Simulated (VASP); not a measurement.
# TiAgHg2 (P4/mmm) in VASP: further runs, part 2 of 2

VASP 6.6.1.

## 3. Single point, PBEsol (zz strain of +1 %)

The input, INCAR:

```
ALGO     = Normal         # electronic algorithm
EDIFF    = 1E-7           # SCF threshold, eV
ENCUT    = 520            # plane-wave cutoff, eV
GGA      = PS             # functional
ISIF     = 2              # what is computed and relaxed
ISMEAR   = -1             # smearing method
LASPH    = True           # aspherical terms in the spheres
LCHARG   = True           # write CHGCAR
LELF     = True           # ELF
LREAL    = False          # projectors in reciprocal space
LVHAR    = True         
LWAVE    = False          # write WAVECAR
NBANDS   = 32             # bands
NELM     = 100            # most SCF steps
PREC     = Accurate       # precision mode
SIGMA    = 0.03           # smearing width, eV
```

The input, KPOINTS:

```
k-points
0
Gamma
  8 8 8
```

The input, POSCAR:

```
TiAgHg2
1.0
    4.1500000000      0.0000000000      0.0000000000
    0.0000000000      4.1500000000      0.0000000000
    0.0000000000      0.0000000000      4.1006000000
Ti Ag Hg
1 1 2
Direct
    0.5000000000      0.5000000000      0.0000000000
    0.0000000000      0.0000000000      0.0000000000
    0.0000000000      0.5000000000      0.5000000000
    0.5000000000      0.0000000000      0.5000000000
```

Potentials or basis: VASP PAW PBE potentials, release 64 (Ti_sv, Ag, Hg).

On the command line:

```sh
> cat potpaw_PBE.64/Ti_sv/POTCAR potpaw_PBE.64/Ag/POTCAR potpaw_PBE.64/Hg/POTCAR > POTCAR
> mpirun -np 1 vasp_std > vasp.out
```

OUTCAR:

```text
EDIFF = 1E-7
   ENCUT = 520
   GGA = PS
   ISIF = 2
   ISMEAR = -1
   LASPH = True
   LREAL = False
   NELM = 100
   PREC = Accurate

 ion  position               nearest neighbor table
   1  0.500  0.500  0.000-   3 2.92   4 2.92   3 2.92   4 2.92   4 2.92   4 2.92   3 2.92   3 2.92
                             2 2.93   2 2.93   2 2.93   2 2.93
   2  0.000  0.000  0.000-   3 2.92   4 2.92   3 2.92   4 2.92   3 2.92   3 2.92   4 2.92   4 2.92
                             1 2.93   1 2.93   1 2.93   1 2.93
   3  0.000  0.500  0.500-   1 2.92   2 2.92   1 2.92   2 2.92   2 2.92   2 2.92   1 2.92   1 2.92
                             4 2.93   4 2.93   4 2.93   4 2.93
   4  0.500  0.000  0.500-   1 2.92   2 2.92   1 2.92   2 2.92   1 2.92   1 2.92   2 2.92   2 2.92
                             3 2.93   3 2.93   3 2.93   3 2.93

  LATTYP: Found a simple tetragonal cell.
 ALAT       =     4.1500000000
 C/A-ratio  =     0.9880963855

  Lattice vectors:

 A1 = (   4.1500000000,   0.0000000000,   0.0000000000)
 A2 = (   0.0000000000,   4.1500000000,   0.0000000000)
 A3 = (   0.0000000000,   0.0000000000,   4.1006000000)

Analysis of symmetry for initial positions (statically):
=====================================================================
 Subroutine PRICEL returns:
 Original cell was already a primitive cell.

 Routine SETGRP: Setting up the symmetry group for a
 simple tetragonal supercell.

 Subroutine GETGRP returns: Found 16 space group operations
 (whereof 16 operations were pure point group operations)
 out of a pool of 16 trial point group operations.

The static configuration has the point symmetry D_4h.

Analysis of symmetry for dynamics (positions and initial velocities):
=====================================================================
 Subroutine PRICEL returns:
 Original cell was already a primitive cell.

 Routine SETGRP: Setting up the symmetry group for a
 simple tetragonal supercell.

[... 125 lines left out ...]
   IALGO  =     38    algorithm
   IMIX   =      4    mixing-type and parameters
     AMIX     =   0.40;   BMIX     =  1.00
     AMIX_MAG =   1.60;   BMIX_MAG =  1.00
  volume/ion in A,a.u.               =      17.66       119.15
  Fermi-wavevector in a.u.,A,eV,Ry     =   1.429309  2.701003 27.795687  2.042925
  Thomas-Fermi vector in A             =   2.549277
   LORBIT       =      0    0 simple, 1 ext, 2 COOP (PROOUT), +10 PAW based schemes
   GGA     = PS    functional components
   LHFCALC =     F    Hartree Fock is set to
   AEXX    =    0.0000 exact exchange contribution
   IVDW    =     0    specifies the selected vdW correction
   LEPSILON=     F    determine dielectric tensor
   LRPA    =     F    only Hartree local field effects (RPA)
 non-spin polarized calculation
  energy-cutoff  :      520.00
  volume of cell :       70.62
 maximum number of plane-waves:      1940
 NGX is ok and might be reduce to    32
   NGX = 15   NGY = 15   NGZ = 15

 number of electron      46.9999998 magnetization

 Free energy of the ion-electron system (eV)
  ---------------------------------------------------
  ext. energy  EPLUGINS =         0.00000000
  ---------------------------------------------------
  free energy    TOTEN  =       -12.54355537 eV

  energy without entropy =      -12.52883281  energy(sigma->0) =      -12.53619409

 E-fermi :   6.6426     XC(G=0): -12.3015

 val. band max:        6.6397904841   @ k =   0.1250   0.0000   0.2500
 cond. band min:       6.6447783179   @ k =   0.5000   0.1250   0.5000
 fundamental gap:      0.0049878339
 Fermi energy:         6.6425855126

 k-point     1 :       0.0000    0.0000    0.0000
  band No.  band energies     occupation
      1     -50.4310      2.00000
      2     -26.8100      2.00000
      3     -26.8100      2.00000
      4     -26.7593      2.00000
      5      -3.2323      2.00000
      6      -2.1737      2.00000
[... 829 lines left out ...]
     31      13.9306      0.00000
     32      14.8049      0.00000

 [... further k-points ...]

------------------------ aborting loop because EDIFF is reached ----------------------------------------

  FORCE on cell =-STRESS in cart. coord.  units (eV):
  Direction    XX          YY          ZZ          XY          YZ          ZX
  --------------------------------------------------------------------------------------
  -------------------------------------------------------------------------------------
  Total        3.2964604      3.2964604      2.2177111      0.0000000      0.0000000      0.0000000
  in kB       74.7850595     74.7850595     50.3120422      0.0000000      0.0000000      0.0000000
  external PRESSURE =      66.6273870 kB  Pullay stress =       0.0000000 kB

 VOLUME and BASIS-vectors are now :
 -----------------------------------------------------------------------------
  energy-cutoff  :      520.00
  volume of cell :       70.62
      direct lattice vectors                 reciprocal lattice vectors
     4.150000000  0.000000000  0.000000000     0.240963855  0.000000000  0.000000000
     0.000000000  4.150000000  0.000000000     0.000000000  0.240963855  0.000000000
     0.000000000  0.000000000  4.100600000     0.000000000  0.000000000  0.243866751

 POSITION                                       TOTAL-FORCE (eV/Angst)
 -----------------------------------------------------------------------------------
      2.07500      2.07500      0.00000         0.000000      0.000000      0.000000
      0.00000      0.00000      0.00000         0.000000      0.000000      0.000000
      0.00000      2.07500      2.05030         0.000000      0.000000      0.000000
      2.07500      0.00000      2.05030         0.000000      0.000000      0.000000
 -----------------------------------------------------------------------------------
    total drift:                                0.000000     -0.000000     -0.000000

  FREE ENERGIE OF THE ION-ELECTRON SYSTEM (eV)
  ---------------------------------------------------
  free  energy   TOTEN  =       -12.5435553703 eV

  energy  without entropy=      -12.5288328052  energy(sigma->0) =      -12.53619409
```

stdout:

```text
POSCAR found type information on POSCAR TiAgHg
 POSCAR found :  3 types and       4 ions
 scaLAPACK will be used
 -----------------------------------------------------------------------------
|                                                                             |
|                                                                             |
|     You enforced a specific xc type in the INCAR file but a different       |
|     I HOPE YOU KNOW WHAT YOU ARE DOING!                                     |
|                                                                             |
 -----------------------------------------------------------------------------

 LDA part: xc-table for (Slater+PW92), standard interpolation
 POSCAR, INCAR and KPOINTS ok, starting setup
 FFT: planning ... GRIDC
 FFT: planning ... GRID_SOFT
 FFT: planning ... GRID
 WAVECAR not read
 entering main loop
```

Run time: 3.6 min. Hardware: 1 thread of Oxide Virtual Turin-like, shared host; peak memory 0.27 GiB.

Results:

| Item | Value |
| --- | --- |
| Free energy | -12.5436 eV |
| Pressure | 6.7 GPa |
| Band gap on the k mesh | zero (an odd number of electrons rules out a gap without spin polarisation) |

Stress tensor (GPa, compression positive):
```
7.48 0.00 0.00
0.00 7.48 0.00
0.00 0.00 5.03
```

Caveat: the cell differs from its parent crystal (zz strain of +1 %); the cell stands under pressure; the PAW data sets were made with another functional, which shifts forces and pressure a little; spin-orbit coupling is left out, which moves the levels of the heavy elements.

## 4. Single point, PBEsol (zz strain of +2 %)

The input, INCAR:

```
PREC = Accurate ; ENCUT = 520
EDIFF = 1E-6 ; ISMEAR = -1
SIGMA = 0.03 ; LREAL = F
LASPH = T ; NELM = 60
ALGO = Normal ; ISIF = 2
LWAVE = F ; LCHARG = F
GGA = PS ; NBANDS = 32
```

The input, KPOINTS:

```
regular mesh
0
Gamma
  8 8 8
```

Changes to POSCAR since step 3:

```diff
@@ -4,3 +4,3 @@
     0.0000000000      4.1500000000      0.0000000000
-    0.0000000000      0.0000000000      4.1006000000
+    0.0000000000      0.0000000000      4.1412000000
 Ti Ag Hg
```

On the command line:

```sh
> cat potpaw_PBE.64/Ti_sv/POTCAR potpaw_PBE.64/Ag/POTCAR potpaw_PBE.64/Hg/POTCAR > POTCAR
> mpirun -np 1 vasp_std > vasp.out
```

Wall time 2.5 min (1 thread of Oxide Virtual Turin-like, shared host); peak memory 0.27 GiB.

Results (log left out):

```
Free energy            : -12.5623 eV
Pressure               : 5.3 GPa
Band gap on the k mesh : zero (an odd number of electrons rules out a gap without spin polarisation)
```

Stress tensor (GPa, compression positive):
```
6.27 0.00 0.00
0.00 6.27 0.00
0.00 0.00 3.39
```

Levels at points of the mesh, in eV from the Fermi level:
```tsv
k point	band 21	band 22	band 23	band 24	band 25	band 26
(0.00, 0.00, 0.00)	-0.14	0.27	0.27	0.28	0.38	1.40
(0.50, 0.00, 0.00)	-3.82	-0.31	-0.12	0.03	0.93	1.32
(0.50, 0.50, 0.00)	-3.24	-3.24	-2.88	0.19	0.19	0.95
(0.00, 0.00, 0.50)	-4.21	-0.34	-0.34	0.13	0.90	1.39
(0.50, 0.00, 0.50)	-2.62	-2.45	-1.58	0.10	0.30	0.98
(0.50, 0.50, 0.50)	-1.82	-1.59	-1.59	-1.20	-1.20	-0.40
```

Caveat: the cell differs from its parent crystal (zz strain of +2 %); the cell stands under pressure; the PAW data sets were made with another functional, which shifts forces and pressure a little; spin-orbit coupling is left out, which moves the levels of the heavy elements.

## 5. Summary

```tsv
cell	gap on the mesh (eV)	pressure (GPa)
a = 4.150, b = 4.150, c = 4.019 Å, 4 atoms	none	9.6
a = 4.150, b = 4.150, c = 4.101 Å, 4 atoms	none	6.7
a = 4.150, b = 4.150, c = 4.141 Å, 4 atoms	none	5.3
```

Alike in all rows: task single point; level PBEsol; potentials or basis VASP PAW PBE potentials, release 64 (Ti_sv, Ag, Hg); no spin polarisation; k mesh 8 × 8 × 8; cutoff (eV) 520; smearing fermi-dirac 0.03 eV.

Caveats: the cell stands under pressure; the PAW data sets were made with another functional, which shifts forces and pressure a little; spin-orbit coupling is left out, which moves the levels of the heavy elements.

Absolute energies hang on the potentials; compare differences alone.
